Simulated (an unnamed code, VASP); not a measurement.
# MgF2 (P4_2/mnm) in two plane-wave programs, part 2 of 2

One calculation is typed for both programs; each brings its own data sets. How far apart do they land? The cell is taken from a series of runs on this material, whose earlier steps may have relaxed, scaled, displaced or heated it; both programs get it as it stands.

VASP 6.6.1 and the unnamed code.

So far: Starting point; the unnamed code: relaxation of cell and atoms, PBE; VASP: relaxation of cell and atoms, PBE.

## (3) VASP: relaxation of cell and atoms, PBE (continued)

Level of this step: VASP Kohn-Sham DFT of a periodic cell, PBE, VASP PAW PBE potentials, recommended; plane waves and PAW (Mg, F) (VASP).

Numbers of over 12 decimals in the logs are rounded to 6 here.

From OUTCAR (step 3):

```text
 ion  position               nearest neighbor table
   1  0.500  0.500  0.500-   4 1.98   6 1.98   5 1.99   3 1.99   3 1.99   5 1.99   2 3.60   2 3.60
                             2 3.60   2 3.60   2 3.60   2 3.60   2 3.60   2 3.60
   2  0.000  0.000  0.000-   3 1.98   5 1.98   4 1.99   6 1.99   4 1.99   6 1.99   1 3.60   1 3.60
                             1 3.60   1 3.60   1 3.60   1 3.60   1 3.60   1 3.60
   3  0.697  0.697  0.000-   2 1.98   1 1.99   1 1.99
   4  0.803  0.197  0.500-   1 1.98   2 1.99   2 1.99
   5  0.303  0.303  0.000-   2 1.98   1 1.99   1 1.99
   6  0.197  0.803  0.500-   1 1.98   2 1.99   2 1.99

----------------------------------------------------------------------------------------

  volume of cell :      64.9179

  direct lattice vectors                    reciprocal lattice vectors
     4.615196600  0.000000000  0.000000000     0.216675493  0.000000000  0.000000000
     0.000000000  4.615196600  0.000000000     0.000000000  0.216675493  0.000000000
     0.000000000  0.000000000  3.047783500     0.000000000  0.000000000  0.328107295

 Following reciprocal coordinates:
            Coordinates               Weight
  0.000000  0.000000  0.000000      1.000000
  0.166667  0.000000  0.000000      4.000000
  0.333333  0.000000  0.000000      4.000000
  0.500000  0.000000  0.000000      2.000000
  0.166667  0.166667  0.000000      4.000000
  0.333333  0.166667  0.000000      8.000000
  0.500000  0.166667  0.000000      4.000000
  0.333333  0.333333  0.000000      4.000000
  0.500000  0.333333  0.000000      4.000000
[...]
4     -21.1965      2.00000
      5      -5.1103      2.00000
      6      -3.9227      2.00000
      7      -3.7039      2.00000
      8      -3.2849      2.00000
      9      -3.1668      2.00000
     10      -2.8743      2.00000
     11      -2.7167      2.00000
     12      -2.7155      2.00000
     13      -2.5355      2.00000
     14      -1.9827      2.00000
     15      -1.8349      2.00000
     16      -1.5736      2.00000
     17       6.4124      0.00000
     18      10.4682      0.00000
     19      10.5319      0.00000
     20      12.4601      0.00000

 k-point    16 :       0.3333    0.1667    0.1111
  band No.  band energies     occupation
      1     -21.8214      2.00000
      2     -21.5162      2.00000
      3     -21.2884      2.00000
      4     -21.2105      2.00000
      5      -4.8798      2.00000
      6      -4.2291      2.00000
      7      -3.6205      2.00000
      8      -3.2000      2.00000
      9      -3.0380      2.00000
     10      -2.9016      2.00000
     11      -2.7502      2.00000
     12      -2.5909      2.00000
     13      -2.5871      2.00000
     14      -2.1806      2.00000
     15      -1.8828      2.00000
     16      -1.7031      2.00000
     17       7.1971      0.00000
     18       9.4400      0.00000
     19      10.9782      0.00000
     20      12.2551      0.00000

 k-point    17 :       0.5000    0.1667    0.1111
  band No.  band energies     occupation
      1     -21.6732      2.00000
      2     -21.6732      2.00000
      3     -21.2472      2.00000
      4     -21.2472      2.00000
      5      -4.5677      2.00000
      6      -4.5677      2.00000
      7      -3.3702      2.00000
      8      -3.3702      2.00000
      9      -3.0224      2.00000
     10      -3.0224      2.00000
     11      -2.6101      2.00000
     12      -2.6101      2.00000
     13      -2.4007      2.00000
     14      -2.4007      2.00000
     15      -1.8451      2.00000
     16      -1.8451      2.00000
     17       8.2730      0.00000
     18       8.2730      0.00000
     19      11.6404      0.00000
     20      11.6404      0.00000

 k-point    18 :       0.3333    0.3333    0.1111
  band No.  band energies     occupation
      1     -21.7350      2.00000
      2     -21.5299      2.00000
      3     -21.3294      2.00000
      4     -21.2496      2.00000
      5      -4.7207      2.00000
      6      -4.3429      2.00000
      7      -3.6149      2.00000
      8      -3.2255      2.00000
      9      -3.0648      2.00000
     10      -2.8147      2.00000
     11      -2.7207      2.00000
     12      -2.5997      2.00000
     13      -2.4961      2.00000
     14      -2.2303      2.00000
     15      -2.0048      2.00000
     16      -1.8212      2.00000
     17       7.8856      0.00000
     18       9.8879      0.00000
     19      10.0324      0.00000
     20      11.5786      0.00000

 [... further k-points ...]

------------------------ aborting loop because EDIFF is reached ----------------------------------------

  FORCE on cell =-STRESS in cart. coord.  units (eV):
  Direction    XX          YY          ZZ          XY          YZ          ZX
  --------------------------------------------------------------------------------------
  augment    72.65150    72.65150    71.76116    -0.00000    -0.00000    -0.00000
  -------------------------------------------------------------------------------------
  Total        0.0028535      0.0028535     -0.0139166      0.0000000      0.0000000      0.0000000
  in kB        0.0676375      0.0676375     -0.3298711      0.0000000      0.0000000      0.0000000
  external PRESSURE =      -0.0648654 kB  Pullay stress =       0.0000000 kB

 VOLUME and BASIS-vectors are now :
 -----------------------------------------------------------------------------
  energy-cutoff  :      600.00
  volume of cell :       67.59
      direct lattice vectors                 reciprocal lattice vectors
     4.681762422 -0.000000000  0.000000000     0.213594777  0.000000000  0.000000000
    -0.000000000  4.681762422  0.000000000     0.000000000  0.213594777  0.000000000
     0.000000000  0.000000000  3.083760491     0.000000000  0.000000000  0.324279399

 POSITION                                       TOTAL-FORCE (eV/Angst)
 -----------------------------------------------------------------------------------
      2.34088      2.34088      1.54188         0.000000      0.000000     -0.000000
     -0.00000      0.00000      0.00000         0.000000      0.000000     -0.000000
      3.26131      3.26131      0.00000         0.001092      0.001092     -0.000000
      3.76134      0.92042      1.54188        -0.001092      0.001092     -0.000000
      1.42046      1.42046      0.00000        -0.001092     -0.001092      0.000000
      0.92042      3.76134      1.54188         0.001092     -0.001092      0.000000
 -----------------------------------------------------------------------------------
    total drift:                                0.000000     -0.000000     -0.000000

  FREE ENERGIE OF THE ION-ELECTRON SYSTEM (eV)
  ---------------------------------------------------
  free  energy   TOTEN  =       -31.5442071210 eV

  energy  without entropy=      -31.5442071210  energy(sigma->0) =      -31.54420712

 reached required accuracy - stopping structural energy minimisation

[... 6 further parts left out ...]
```

## (4) Differences

Known differences besides the potentials themselves: the data sets hold 48 valence electrons in the unnamed code (on its default PAW (the set named soft_2) files) and 32 in VASP; the cutoff is 420 eV in the unnamed code and 600 eV in VASP; the unnamed code adds a Pulay correction to the stress that steers its cell, VASP none. Total energies have different zeros and are not compared.

Both answers:

| quantity | unnamed code | VASP | difference |
| --- | --- | --- | --- |
| volume (Å³) | 68.25 | 67.59 | +0.98 % |
| edge a after relaxation, in the typed setting (Å) | 4.698 | 4.682 | +0.34 % |
| edge c after relaxation, in the typed setting (Å) | 3.093 | 3.084 | +0.30 % |

## (5) Results

| Property | Result |
| --- | --- |
| difference in volume (relaxation of cell and atoms, PBE) | 0.98 % |

The difference in volume is 0.98 % (relaxation of cell and atoms, PBE), within the 1.2 % picked in this series as the mark of a large difference, as far as the stopping tolerances let one tell. The data sets hold unlike numbers of valence electrons (48 in the unnamed code and 32 in VASP), so part of the differences may come from the potentials. How closely two codes agree says nothing of how well the functional describes the real material.

Run times and hardware (cell relaxation, PBE, MgF2, 6 atoms, k-mesh 6×6×9), on shared hosts:

| program | cutoff | hardware | wall time |
| --- | --- | --- | --- |
| VASP | 600 eV | 1 MPI rank of an x86-64 processor (model not recorded) | not given |
| unnamed code | 420 eV | 1 thread of AMD EPYC 9R45 (Zen 5) | 10 s |

[Lines on the potential files, build, host, timing and source positions are cut from VASP's logs without a mark.]

[Logs are printed without paths, hosts, clocks, repeated set-up lines and the standing remarks that a program may print on its own settings, such as how far it seeks lower states.]

[Hosts, paths, dates, database ids (printed as entryN), source tags and the programs' standing remarks are cut or masked in the printed files.]

[VASP runs that did not converge can be left out without a line of their own.]
